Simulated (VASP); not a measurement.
# Si (P6_3/mmc) in VASP: notebook, part 2 of 2

VASP 6.6.1. Earlier steps stand in the parts before.

### 3 Relaxation of cell and atoms, PBE, target pressure 75 GPa, at which the enthalpy is minimised

This run uses another cell than the first one, of 13.86 Å³/atom, 1.395 times its volume.

Contents of INCAR:

```
SYSTEM = Si
ALGO     = Normal         ! electronic algorithm
EDIFF    = 1E-6           ! SCF threshold, eV
EDIFFG   = -0.002         ! ionic threshold
ENCUT    = 600            ! plane-wave cutoff, eV
GGA      = PE             ! functional
IBRION   = 2              ! ionic algorithm
ISIF     = 3              ! what is computed and relaxed
ISMEAR   = 0              ! smearing method
LASPH    = .True.         ! aspherical terms in the spheres
LCHARG   = .False.        ! write CHGCAR
LREAL    = .False.        ! projectors in reciprocal space
LWAVE    = .False.        ! write WAVECAR
NELM     = 100            ! most SCF steps
NSW      = 100            ! ionic steps
PREC     = Accurate       ! precision mode
PSTRESS  = 750.0        
SIGMA    = 0.1            ! smearing width, eV
```

Contents of KPOINTS:

```
k-points
0
Gamma
  27 27 14
  0 0 0
```

Contents of POSCAR:

```
Si
1.0
    2.6655775094      0.0000000000      0.0000000000
   -1.3327887547      2.3084578389      0.0000000000
    0.0000000000      0.0000000000      4.5062692700
Si
2
Direct
    0.3333333300      0.6666666700      0.2500000000
    0.6666666700      0.3333333300      0.7500000000
```

Potentials or basis: VASP PAW PBE potentials, release 64 (Si).

The run is started by

```
$ cat potpaw_PBE.64/Si/POTCAR > POTCAR
$ mpirun -np 1 vasp_std > vasp.out
```

OUTCAR:

```text
SYSTEM = Si
   EDIFF = 1E-6
   EDIFFG = -0.002
   ENCUT = 600
   GGA = PE
   IBRION = 2
   ISIF = 3
   ISMEAR = 0
   LASPH = .True.
   LREAL = .False.
   NELM = 100
   NSW = 100
   PREC = Accurate
   PSTRESS = 750.0

 ion  position               nearest neighbor table
   1  0.333  0.667  0.250-   2 2.73   2 2.73   2 2.73   2 2.73   2 2.73   2 2.73
   2  0.667  0.333  0.750-   1 2.73   1 2.73   1 2.73   1 2.73   1 2.73   1 2.73

  LATTYP: Found a hexagonal cell.
 ALAT       =     2.6655775094
 C/A-ratio  =     1.6905414508

  Lattice vectors:

 A1 = (   2.6655775094,   0.0000000000,   0.0000000000)
 A2 = (  -1.3327887547,   2.3084578389,   0.0000000000)
 A3 = (   0.0000000000,   0.0000000000,   4.5062692700)

Analysis of symmetry for initial positions (statically):
=====================================================================
 Subroutine PRICEL returns:
 Original cell was already a primitive cell.

 Routine SETGRP: Setting up the symmetry group for a
 hexagonal supercell.

 Subroutine GETGRP returns: Found 24 space group operations
 (whereof 12 operations were pure point group operations)
 out of a pool of 24 trial point group operations.

[... 177 lines left out ...]
  external PRESSURE =    -717.8051698 kB  Pullay stress =     750.0000000 kB
[... 97 lines left out ...]
  energy  without entropy=       -9.0512100397  energy(sigma->0) =       -9.05275486

  enthalpy is  TOTEN    =         1.0857196261 eV   P V=       10.1400193047

[... ionic steps 4 to 18 ...]

--------------------------------------- Ionic step       19  -------------------------------------------

 number of electron       8.0000000 magnetization

------------------------ aborting loop because EDIFF is reached ----------------------------------------
[... 71 lines left out ...]
--------------------------------------- Ionic step       21  -------------------------------------------

 number of electron       8.0000000 magnetization

 Free energy of the ion-electron system (eV)
  ---------------------------------------------------
  ext. energy  EPLUGINS =         0.00000000
  ---------------------------------------------------
  free energy    TOTEN  =        -8.37895026 eV

  energy without entropy =       -8.37622500  energy(sigma->0) =       -8.37758763

 E-fermi :  15.8588     XC(G=0): -12.7832

 val. band max:       15.8582554702   @ k =   0.1111   0.1111   0.4286
 cond. band min:      15.8634770868   @ k =   0.2593   0.2222   0.4286
 fundamental gap:      0.0052216166
 Fermi energy:        15.8587629176

 k-point     1 :       0.0000    0.0000    0.0000
  band No.  band energies     occupation
      1      -2.4638      2.00000
      2       6.0317      2.00000
      3       6.3971      2.00000
      4      28.0638      0.00000
      5      28.0638      0.00000
      6      28.0669      0.00000
      7      28.1301      0.00000
      8      28.1301      0.00000
[... 243 lines left out ...]
 k-point    24 :       0.3704    0.0370    0.0000
  band No.  band energies     occupation
      1       2.6323      2.00000
      2       9.3711      2.00000
      3      10.8396      2.00000
      4      11.9518      2.00000
      5      17.9912      0.00000
      6      18.0053      0.00000
      7      20.9052      0.00000
      8      24.9040      0.00000

 [... further k-points ...]
[... 5 lines left out ...]
  --------------------------------------------------------------------------------------
  -------------------------------------------------------------------------------------
  Total        9.2952101      9.2952101      9.2956779      0.0000000      0.0000000      0.0000000
  in kB      750.0633181    750.0633181    750.1010682      0.0000000      0.0000000      0.0000000
  external PRESSURE =       0.0759015 kB  Pullay stress =     750.0000000 kB
[... 21 lines left out ...]
  energy  without entropy=       -8.3762250003  energy(sigma->0) =       -8.37758763

  enthalpy is  TOTEN    =         0.9154751407 eV   P V=        9.2944254003

 reached required accuracy - stopping structural energy minimisation
```

CONTCAR:

```text
Si
   1.00000000000000
     2.3828088705969352   -0.0000000000000000   -0.0000000000000000
    -1.1914044352984676    2.0635730143093585    0.0000000000000000
     0.0000000000000000    0.0000000000000001    4.0379674790880173
  Si
     2
Direct
     0.3333333300000021    0.6666666699999979    0.2500000000000000
     0.6666666699999979    0.3333333300000021    0.7500000000000000

  0.00000000E+00  0.00000000E+00  0.00000000E+00
  0.00000000E+00  0.00000000E+00  0.00000000E+00
```

Wall time 7.8 min (1 thread of Intel Xeon Platinum 8488C (Sapphire Rapids), shared host); peak memory 0.27 GiB.

Results:

```
Free energy                                            : -8.3790 eV
Relaxed volume                                         : 9.93 Å³/atom
Relaxed cell                                           : a = 2.383 Å, b = 2.383 Å, c = 4.038 Å, α = 90.00°, β = 90.00°, γ = 120.00°
Space group after relaxing (to 0.05 Å)                 : P6_3/mmc (No. 194)
Energy change on relaxing (the enthalpy is what falls) : +723.1 meV/atom
Ionic steps                                            : 21
Pressure after relaxing                                : 75.0 GPa
Band gap on the k mesh                                 : none (metal or under the smearing width)
```

Step by step:
```tsv
step	energy change (eV)	largest force (eV/Å)	pressure (GPa)	volume (Å³)
1	0.0000	0.0000	3.22	27.73
2	24.3177	0.0000	1054.06	9.52
3	0.7709	0.0000	46.69	21.66
4	1.0849	0.0000	60.12	20.72
5	1.4644	0.0000	75.65	19.82
6	1.3988	0.0000	73.09	19.96
7	1.4014	0.0000	73.18	19.95
8	1.4045	0.0000	73.31	19.95
9	1.4081	0.0000	73.44	19.94
10	1.4189	0.0000	73.89	19.91
11	1.4406	0.0000	74.77	19.87
12	1.4468	0.0000	75.01	19.85
13	1.4477	0.0000	75.06	19.85
14	1.4476	0.0000	75.06	19.85
15	1.4475	0.0000	75.06	19.85
16	1.4473	0.0000	75.05	19.85
17	1.4472	0.0000	75.04	19.85
18	1.4472	0.0000	75.04	19.85
19	1.4472	0.0000	75.04	19.85
20	1.4472	0.0000	75.04	19.85
21	1.4463	0.0000	75.01	19.86
```

Final structure:
```cif
data_structure
_symmetry_space_group_name_H-M 'P 1'
_symmetry_Int_Tables_number 1
_cell_length_a 2.3828
_cell_length_b 2.3828
_cell_length_c 4.0380
_cell_angle_alpha 90.000
_cell_angle_beta 90.000
_cell_angle_gamma 120.000
_cell_volume 19.86
loop_
_atom_site_label
_atom_site_type_symbol
_atom_site_fract_x
_atom_site_fract_y
_atom_site_fract_z
_atom_site_occupancy
Si1 Si 0.33333 0.66667 0.25000 1
Si2 Si 0.66667 0.33333 0.75000 1
```

Levels at points of the mesh, in eV from the Fermi level:
```csv
k point,band 2,band 3,band 4,band 5,band 6,band 7
"(0.00, 0.00, 0.00)",-9.83,-9.46,12.21,12.21,12.21,12.27
"(0.00, 0.00, 0.50)",-16.11,0.66,0.66,13.28,13.28,13.28
```

Caveat: the cell is relaxed towards a set pressure, so the enthalpy falls and the energy may rise; the volume moved by over 15 % at a fixed basis, so the end points are rough.

### 4 Single point, PBE

Contents of INCAR:

```
SYSTEM = Si
PREC = Accurate ; ENCUT = 520
EDIFF = 1E-6 ; ISMEAR = 0
SIGMA = 0.1 ; LREAL = .FALSE.
LASPH = .TRUE. ; NELM = 100
ALGO = Normal ; ISIF = 2
LWAVE = .FALSE. ; LCHARG = .TRUE.
GGA = PE ; LELF = .TRUE.
LVHAR = .TRUE. ; NBANDS = 11
```

Contents of KPOINTS:

```
Automatic mesh
0
G
  30 30 14
  0 0 0
```

Contents of POSCAR:

```
Si
1.0
    2.3860346164      0.0000000000      0.0000000000
   -1.1930173082      2.0663665921      0.0000000000
    0.0000000000      0.0000000000      4.0321209552
Si
2
Direct
    0.3333333333      0.6666666667      0.2500000000
    0.6666666667      0.3333333333      0.7500000000
```

The run is started by

```
$ cat potpaw_PBE.64/Si/POTCAR > POTCAR
$ mpirun -np 1 vasp_std > vasp.out
```

It took 68 s on 1 thread of Intel Xeon Platinum 8488C (Sapphire Rapids), shared host; peak memory 0.22 GiB.

The run converged. Its results:

```yaml
Free_energy: -8.3905 eV
Pressure: 74.6 GPa
Band_gap_on_the_k_mesh: none (metal or under the smearing width)
```

Stress tensor (GPa, compression positive):
```
74.54  0.00  0.00
 0.00 74.54  0.00
 0.00  0.00 74.66
```

Levels at points of the mesh, in eV from the Fermi level:
```tsv
k point	band 2	band 3	band 4	band 5	band 6	band 7
(0.00, 0.00, 0.00)	-9.79	-9.40	12.14	12.14	12.23	12.23
(0.50, 0.00, 0.00)	-10.06	-2.41	-1.81	-1.29	-0.75	5.22
(0.00, 0.00, 0.50)	-16.08	0.74	0.74	13.24	13.24	13.24
(0.50, 0.00, 0.50)	-8.55	-7.17	-7.17	6.80	6.80	7.06
```

Caveat: the pressure on the cell as given is tens of GPa.

### 5 Relaxation of cell and atoms, PBE, target pressure 75 GPa, at which the enthalpy is minimised

Contents of INCAR:

```
ALGO = Normal
EDIFF = 1E-6
EDIFFG = -0.002
ENCUT = 600
GGA = PE
IBRION = 2
ISIF = 3
ISMEAR = 0
LASPH = T
LCHARG = F
LREAL = F
LWAVE = F
NELM = 100
NSW = 100
PREC = Accurate
PSTRESS = 750.0
SIGMA = 0.1
```

Contents of KPOINTS:

```
k-points
0
Gamma
  30 30 14
```

Contents of POSCAR:

```
Si
1.0
    2.3839538381      0.0000000000      0.0000000000
   -1.1919769190      2.0645645852      0.0000000000
    0.0000000000      0.0000000000      4.0382628589
Si
2
Direct
    0.3333333333      0.6666666667      0.2500000000
    0.6666666667      0.3333333333      0.7500000000
```

The run is started by

```
$ cat potpaw_PBE.64/Si/POTCAR > POTCAR
$ mpirun -np 1 vasp_std > vasp.out
```

Run time: 2.6 min. Hardware: 1 thread of Intel Xeon Platinum 8488C (Sapphire Rapids), shared host; peak memory 0.23 GiB.

It converged, with:

| Property | Result |
| --- | --- |
| Free energy | -8.3807 eV |
| Relaxed volume | 9.93 Å³/atom |
| Relaxed cell | a = 2.385 Å, b = 2.385 Å, c = 4.031 Å, α = 90.00°, β = 90.00°, γ = 120.00° |
| Space group after relaxing (to 0.05 Å) | P6_3/mmc (No. 194) |
| Energy change on relaxing (the enthalpy is what falls) | +3.9 meV/atom |
| Ionic steps | 5 |
| Pressure after relaxing | 75.0 GPa |
| Band gap on the k mesh | none (metal or under the smearing width) |

Step by step:
| step | energy change (eV) | largest force (eV/Å) | pressure (GPa) | volume (Å³) |
| --- | --- | --- | --- | --- |
| 1 | 0.0000 | 0.0000 | 74.68 | 19.88 |
| 2 | 0.0263 | 0.0000 | 75.74 | 19.82 |
| 3 | 0.0130 | 0.0000 | 75.21 | 19.85 |
| 4 | 0.0031 | 0.0000 | 74.81 | 19.87 |
| 5 | 0.0078 | 0.0000 | 75.00 | 19.86 |

Final structure:
```
Si
1.0
     2.38498    0.00000    0.00000
    -1.19249    2.06545    0.00000
     0.00000    0.00000    4.03137
Si
2
Cartesian
  0.0000 1.3770 1.0078
  1.1925 0.6885 3.0235
```

Levels at points of the mesh, in eV from the Fermi level:
```tsv
k point	band 2	band 3	band 4	band 5	band 6	band 7
(0.00, 0.00, 0.00)	-9.80	-9.41	12.15	12.15	12.24	12.24
(0.50, 0.00, 0.00)	-10.07	-2.41	-1.81	-1.30	-0.75	5.23
(0.00, 0.00, 0.50)	-16.10	0.73	0.73	13.25	13.25	13.25
(0.50, 0.00, 0.50)	-8.56	-7.17	-7.17	6.80	6.80	7.07
```

Caveat: the cell is relaxed towards a set pressure, so the enthalpy falls and the energy may rise.

### 6 Summary

```tsv
task	cell	k mesh	cutoff (eV)	target pressure	gap on the mesh (eV)	pressure (GPa)
single point	P6_3/mmc, 9.94 Å³/atom	27 × 27 × 14	520	-	none	74.6
relaxation of cell and atoms	relaxed to 75 GPa	27 × 27 × 14	600	75 GPa	none	75.0
single point	P6_3/mmc, 9.94 Å³/atom	30 × 30 × 14	520	-	none	74.6
relaxation of cell and atoms	relaxed to 75 GPa	30 × 30 × 14	600	75 GPa	none	75.0
```

Alike in all rows: level PBE; potentials or basis VASP PAW PBE potentials, release 64 (Si); no spin polarisation; smearing gaussian 0.1 eV.

Caveats: the pressure on the cell as given is tens of GPa (some runs); the cell is relaxed towards a set pressure, so the enthalpy falls and the energy may rise (some runs); the volume moved by over 15 % at a fixed basis, so the end points are rough (some runs).

Absolute energies hang on the potentials; compare differences alone.
